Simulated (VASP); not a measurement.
# CsSrF3 (Pm-3m) in VASP: notebook

Runs on CsSrF3. Level: PBEsol. Tasks: single point.

All numbers are computed with VASP 6.6.1; they aren't measurements. Logs are shortened: lines on timing, memory, paths and dates and some standing lists are left out, and cuts for length are marked.

### Step 1. The crystal as given

The structure is cubic, space group Pm-3m (No. 221). The conventional cell has a = 4.633 Å, b = 4.633 Å, c = 4.633 Å, α = 90.00°, β = 90.00°, γ = 90.00°. Cs (site symmetry m-3m) is surrounded by 12 F at 3.28 Å. Around Sr (site symmetry m-3m) lie 6 F at 2.32 Å. Around F (site symmetry 4/mmm) lie 2 Sr at 2.32 Å.

The cell comes from a database or a generator and needn't be the stable form of this composition.

### Step 2. Single point, PBEsol

Input file INCAR:

```
ALGO     = Normal         # electronic algorithm
EDIFF    = 1E-7           # SCF threshold, eV
ENCUT    = 520            # plane-wave cutoff, eV
GGA      = PS             # functional
ISIF     = 2              # what is computed and relaxed
ISMEAR   = -1             # smearing method
LASPH    = True           # aspherical terms in the spheres
LCHARG   = True           # write CHGCAR
LELF     = True           # ELF
LREAL    = False          # projectors in reciprocal space
LVHAR    = True         
LWAVE    = False          # write WAVECAR
NBANDS   = 28             # bands
NELM     = 100            # most SCF steps
PREC     = Accurate       # precision mode
SIGMA    = 0.1            # smearing width, eV
```

Input file KPOINTS:

```
k-points
0
Gamma
  4 4 4
```

Input file POSCAR:

```
CsSrF3
1.0
    4.6326837265      0.0000000000      0.0000000000
    0.0000000000      4.6326837265      0.0000000000
    0.0000000000      0.0000000000      4.6326837265
Cs Sr F
1 1 3
Direct
    0.0000000000      0.0000000000      0.0000000000
    0.5000000000      0.5000000000      0.5000000000
    0.0000000000      0.5000000000      0.5000000000
    0.5000000000      0.0000000000      0.5000000000
    0.5000000000      0.5000000000      0.0000000000
```

Potentials or basis: VASP PAW PBE potentials, release 64 (Cs_sv, Sr_sv, F).

Command:

```bash
> cat potpaw_PBE.64/Cs_sv/POTCAR potpaw_PBE.64/Sr_sv/POTCAR potpaw_PBE.64/F/POTCAR > POTCAR
> mpirun -np 1 vasp_std > vasp.out
```

OUTCAR:

```text
EDIFF = 1E-7
   ENCUT = 520
   GGA = PS
   ISIF = 2
   ISMEAR = -1
   LASPH = True
   LREAL = False
   NELM = 100
   PREC = Accurate

 ion  position               nearest neighbor table
   1  0.000  0.000  0.000-   2 4.01   2 4.01   2 4.01   2 4.01   2 4.01   2 4.01   2 4.01   2 4.01

   2  0.500  0.500  0.500-   3 2.32   4 2.32   5 2.32   5 2.32   4 2.32   3 2.32   1 4.01   1 4.01
                             1 4.01   1 4.01   1 4.01   1 4.01   1 4.01   1 4.01
   3  0.000  0.500  0.500-   2 2.32   2 2.32
   4  0.500  0.000  0.500-   2 2.32   2 2.32
   5  0.500  0.500  0.000-   2 2.32   2 2.32

  LATTYP: Found a simple cubic cell.
 ALAT       =     4.6326837265

  Lattice vectors:

 A1 = (   4.6326837265,   0.0000000000,   0.0000000000)
 A2 = (   0.0000000000,   4.6326837265,   0.0000000000)
 A3 = (   0.0000000000,   0.0000000000,   4.6326837265)

Analysis of symmetry for initial positions (statically):
=====================================================================
 Subroutine PRICEL returns:
 Original cell was already a primitive cell.

 Routine SETGRP: Setting up the symmetry group for a
 simple cubic supercell.

 Subroutine GETGRP returns: Found 48 space group operations
[... 9 lines left out ...]

 Routine SETGRP: Setting up the symmetry group for a
 simple cubic supercell.

 Subroutine GETGRP returns: Found 48 space group operations
[... 11 lines left out ...]
                                     Primitive cell

  volume of cell :      99.4255

  direct lattice vectors                    reciprocal lattice vectors
     4.632683726  0.000000000  0.000000000     0.215857602  0.000000000  0.000000000
     0.000000000  4.632683726  0.000000000     0.000000000  0.215857602  0.000000000
     0.000000000  0.000000000  4.632683726     0.000000000  0.000000000  0.215857602

  length of vectors
     4.632683726  4.632683726  4.632683726     0.215857602  0.215857602  0.215857602

  position of ions in fractional coordinates (direct lattice)
     0.000000000  0.000000000  0.000000000
     0.500000000  0.500000000  0.500000000
     0.000000000  0.500000000  0.500000000
     0.500000000  0.000000000  0.500000000
     0.500000000  0.500000000  0.000000000

  ion indices of the primitive-cell ions
   primitive index   ion index
                 1           1
                 2           2
                 3           3
                 4           4
                 5           5

----------------------------------------------------------------------------------------

 KPOINTS: k-points

Automatic generation of k-mesh.
 Grid dimensions read from file:
 generate k-points for:    4    4    4

 Generating k-lattice:

  Cartesian coordinates                     Fractional coordinates (reciprocal lattice)
     0.053964400  0.000000000  0.000000000     0.250000000  0.000000000  0.000000000
     0.000000000  0.053964400  0.000000000     0.000000000  0.250000000  0.000000000
     0.000000000  0.000000000  0.053964400     0.000000000  0.000000000  0.250000000

  Length of vectors
     0.053964400  0.053964400  0.053964400

  Shift w.r.t. Gamma in fractional coordinates (k-lattice)
     0.000000000  0.000000000  0.000000000

 Subroutine IBZKPT returns following result:
 ===========================================

 Found     10 irreducible k-points:

 Following reciprocal coordinates:
            Coordinates               Weight
  0.000000  0.000000  0.000000      1.000000
  0.250000  0.000000  0.000000      6.000000
  0.500000  0.000000  0.000000      3.000000
  0.250000  0.250000  0.000000     12.000000
  0.500000  0.250000  0.000000     12.000000
  0.500000  0.500000  0.000000      3.000000
  0.250000  0.250000  0.250000      8.000000
  0.500000  0.250000  0.250000     12.000000
  0.500000  0.500000  0.250000      6.000000
  0.500000  0.500000  0.500000      1.000000
   k-points           NKPTS =     10   k-points in BZ     NKDIM =     10   number of bands    NBANDS=     28
   number of dos      NEDOS =    301   number of ions     NIONS =      5
   total plane-waves  NPLWV =  46656
   dimension x,y,z NGX =    36 NGY =   36 NGZ =   36
   dimension x,y,z NGXF=    72 NGYF=   72 NGZF=   72
   ions per type =               1   1   3
   NGX,Y,Z   is equivalent  to a cutoff of  12.92, 12.92, 12.92 a.u.
   NGXF,Y,Z  is equivalent  to a cutoff of  25.84, 25.84, 25.84 a.u.
 SYSTEM =  unknown system
   PREC   = accura    normal or accurate (medium, high low for compatibility)
   ISTART =      0    job   : 0-new  1-cont  2-samecut
   ICHARG =      2    charge: 1-file 2-atom 10-const
   ISPIN  =      1    spin polarized calculation?
   LNONCOLLINEAR =      F non collinear calculations
   LSORBIT =      F    spin-orbit coupling
   LASPH  =      T    aspherical Exc in radial PAW
   ENCUT  =  520.0 eV  38.22 Ry    6.18 a.u.   8.61  8.61  8.61*2*pi/ulx,y,z
   NELM   =    100;   NELMIN=  2; NELMDL= -5     # of ELM steps
   EDIFF  = 0.1E-06   stopping-criterion for ELM
   LREAL  =      F    real-space projection
   EDIFFG = 0.1E-05   stopping-criterion for IOM
   NSW    =      0    number of steps for IOM
   IBRION =     -1    ionic relax: 0-MD 1-quasi-New 2-CG
   NFREE  =      0    steps in history (QN), initial steepest desc. (CG)
   ISIF   =      2    stress and relaxation
   ISYM   =      2    0-nonsym 1-usesym 2-fastsym
   POTIM  = 0.5000    time-step for ionic-motion
   TEBEG  =    0.0;   TEEND  =   0.0 temperature during run
   PSTRESS=    0.0 pullay stress
   NELECT =      40.0000    total number of electrons
   NUPDOWN=      -1.0000    fix difference up-down
   EMIN   =  10.00;   EMAX   =-10.00  energy-range for DOS
   EFERMI =   0.00;   METHOD = LEGACY
   ISMEAR =    -1;   SIGMA  =   0.10  broadening in eV -4-tet -1-fermi 0-gaus
   EFERMI_NEDOS =   21; number of points for ismear=-14 and -15
   IALGO  =     38    algorithm
   IMIX   =      4    mixing-type and parameters
     AMIX     =   0.40;   BMIX     =  1.00
     AMIX_MAG =   1.60;   BMIX_MAG =  1.00
  volume/ion in A,a.u.               =      19.89       134.19
  Fermi-wavevector in a.u.,A,eV,Ry     =   1.208543  2.283815 19.872352  1.460577
  Thomas-Fermi vector in A             =   2.344148
   LORBIT       =      0    0 simple, 1 ext, 2 COOP (PROOUT), +10 PAW based schemes
   GGA     = PS    functional components
   LHFCALC =     F    Hartree Fock is set to
   AEXX    =    0.0000 exact exchange contribution
   IVDW    =     0    specifies the selected vdW correction
   LEPSILON=     F    determine dielectric tensor
   LRPA    =     F    only Hartree local field effects (RPA)
 non-spin polarized calculation
  energy-cutoff  :      520.00
  volume of cell :       99.43
 maximum number of plane-waves:      2721
 NGX is ok and might be reduce to    36
   NGX = 17   NGY = 17   NGZ = 17

 number of electron      40.0000031 magnetization

 Free energy of the ion-electron system (eV)
  ---------------------------------------------------
  ext. energy  EPLUGINS =         0.00000000
  ---------------------------------------------------
  free energy    TOTEN  =       -25.61332631 eV

  energy without entropy =      -25.61332631  energy(sigma->0) =      -25.61332631

 E-fermi :   0.5320     XC(G=0):  -9.1660

 val. band max:       -1.8407682847   @ k =   0.0000   0.0000   0.0000
 cond. band min:       4.6471901797   @ k =   0.0000   0.0000   0.0000
 fundamental gap:      6.4879584644
 Fermi energy:         0.5320262969

 k-point     1 :       0.0000    0.0000    0.0000
  band No.  band energies     occupation
      1     -31.3478      2.00000
      2     -20.9311      2.00000
      3     -20.8973      2.00000
      4     -20.8973      2.00000
      5     -19.6173      2.00000
      6     -13.7741      2.00000
[... 20 lines left out ...]
     27      10.5809      0.00000
     28      10.5810      0.00000

 k-point     2 :       0.2500    0.0000    0.0000
  band No.  band energies     occupation
      1     -31.3391      2.00000
      2     -21.0410      2.00000
      3     -20.8958      2.00000
      4     -20.8927      2.00000
      5     -19.6450      2.00000
      6     -13.7653      2.00000
[... 20 lines left out ...]
     27       9.7080      0.00000
     28       9.7083      0.00000

 k-point     3 :       0.5000    0.0000    0.0000
  band No.  band energies     occupation
      1     -31.3304      2.00000
      2     -21.1643      2.00000
      3     -20.8951      2.00000
      4     -20.8656      2.00000
      5     -19.6737      2.00000
      6     -13.7565      2.00000
[... 20 lines left out ...]
     27       8.4791      0.00000
     28       8.4791      0.00000

 k-point     4 :       0.2500    0.2500    0.0000
  band No.  band energies     occupation
      1     -31.3304      2.00000
      2     -21.0326      2.00000
      3     -21.0204      2.00000
      4     -20.8869      2.00000
      5     -19.6635      2.00000
      6     -13.7572      2.00000
[... 20 lines left out ...]
     27       8.5714      0.00000
     28       8.9248      0.00000

 k-point     5 :       0.5000    0.2500    0.0000
  band No.  band energies     occupation
      1     -31.3217      2.00000
      2     -21.1507      2.00000
      3     -21.0132      2.00000
      4     -20.8780      2.00000
      5     -19.6826      2.00000
      6     -13.7490      2.00000
[... 20 lines left out ...]
     27       9.2061      0.00000
     28       9.6438      0.00000

 k-point     6 :       0.5000    0.5000    0.0000
  band No.  band energies     occupation
      1     -31.3129      2.00000
      2     -21.1368      2.00000
      3     -21.1368      2.00000
      4     -20.8770      2.00000
      5     -19.6916      2.00000
      6     -13.7415      2.00000
[... 20 lines left out ...]
     27       9.7562      0.00000
     28      10.3750      0.00000

 k-point     7 :       0.2500    0.2500    0.2500
  band No.  band energies     occupation
      1     -31.3217      2.00000
      2     -21.0191      2.00000
      3     -21.0191      2.00000
      4     -21.0176      2.00000
      5     -19.6726      2.00000
      6     -13.3667      2.00000
[... 20 lines left out ...]
     27       9.4858      0.00000
     28       9.7291      0.00000

 k-point     8 :       0.5000    0.2500    0.2500
  band No.  band energies     occupation
      1     -31.3130      2.00000
      2     -21.1425      2.00000
      3     -21.0175      2.00000
      4     -21.0031      2.00000
      5     -19.6818      2.00000
      6     -13.3584      2.00000
[... 20 lines left out ...]
     27       9.0649      0.00000
     28      10.0673      0.00000

 k-point     9 :       0.5000    0.5000    0.2500
  band No.  band energies     occupation
      1     -31.3043      2.00000
      2     -21.1344      2.00000
      3     -21.1344      2.00000
      4     -21.0084      2.00000
      5     -19.6811      2.00000
      6     -13.3506      2.00000
[... 20 lines left out ...]
     27       9.5142      0.00000
     28      10.2717      0.00000

 k-point    10 :       0.5000    0.5000    0.5000
  band No.  band energies     occupation
      1     -31.2955      2.00000
      2     -21.1318      2.00000
      3     -21.1318      2.00000
      4     -21.1318      2.00000
      5     -19.6704      2.00000
      6     -12.9376      2.00000
[... 20 lines left out ...]
     27      10.1727      0.00000
     28      10.4533      0.00000

------------------------ aborting loop because EDIFF is reached ----------------------------------------

  FORCE on cell =-STRESS in cart. coord.  units (eV):
  Direction    XX          YY          ZZ          XY          YZ          ZX
  --------------------------------------------------------------------------------------
  -------------------------------------------------------------------------------------
  Total        2.3385651      2.3385651      2.3385651     -0.0000000     -0.0000000      0.0000000
  in kB       37.6844422     37.6844422     37.6844422     -0.0000000     -0.0000000      0.0000000
  external PRESSURE =      37.6844422 kB  Pullay stress =       0.0000000 kB

 VOLUME and BASIS-vectors are now :
 -----------------------------------------------------------------------------
  energy-cutoff  :      520.00
  volume of cell :       99.43
      direct lattice vectors                 reciprocal lattice vectors
     4.632683726  0.000000000  0.000000000     0.215857602  0.000000000  0.000000000
     0.000000000  4.632683726  0.000000000     0.000000000  0.215857602  0.000000000
     0.000000000  0.000000000  4.632683726     0.000000000  0.000000000  0.215857602

 POSITION                                       TOTAL-FORCE (eV/Angst)
 -----------------------------------------------------------------------------------
      0.00000      0.00000      0.00000         0.000000      0.000000      0.000000
      2.31634      2.31634      2.31634         0.000000      0.000000      0.000000
      0.00000      2.31634      2.31634         0.000000      0.000000      0.000000
      2.31634      0.00000      2.31634         0.000000      0.000000      0.000000
      2.31634      2.31634      0.00000         0.000000      0.000000      0.000000
 -----------------------------------------------------------------------------------
    total drift:                                0.000000      0.000000      0.000000

  FREE ENERGIE OF THE ION-ELECTRON SYSTEM (eV)
  ---------------------------------------------------
  free  energy   TOTEN  =       -25.6133263094 eV

  energy  without entropy=      -25.6133263092  energy(sigma->0) =      -25.61332631
```

It took 22 s on 1 thread of AMD EPYC 9R14 (Zen 4), shared host; peak memory 0.18 GiB.

Results:

```
Free energy            : -25.6133 eV
Pressure               : 3.8 GPa
Band gap on the k mesh : 6.49 eV, direct
```

Caveat: the PAW data sets were made with another functional, which shifts forces and pressure a little; spin-orbit coupling is left out, which moves the levels of the heavy elements.

(Continued in part 2 of 2.)
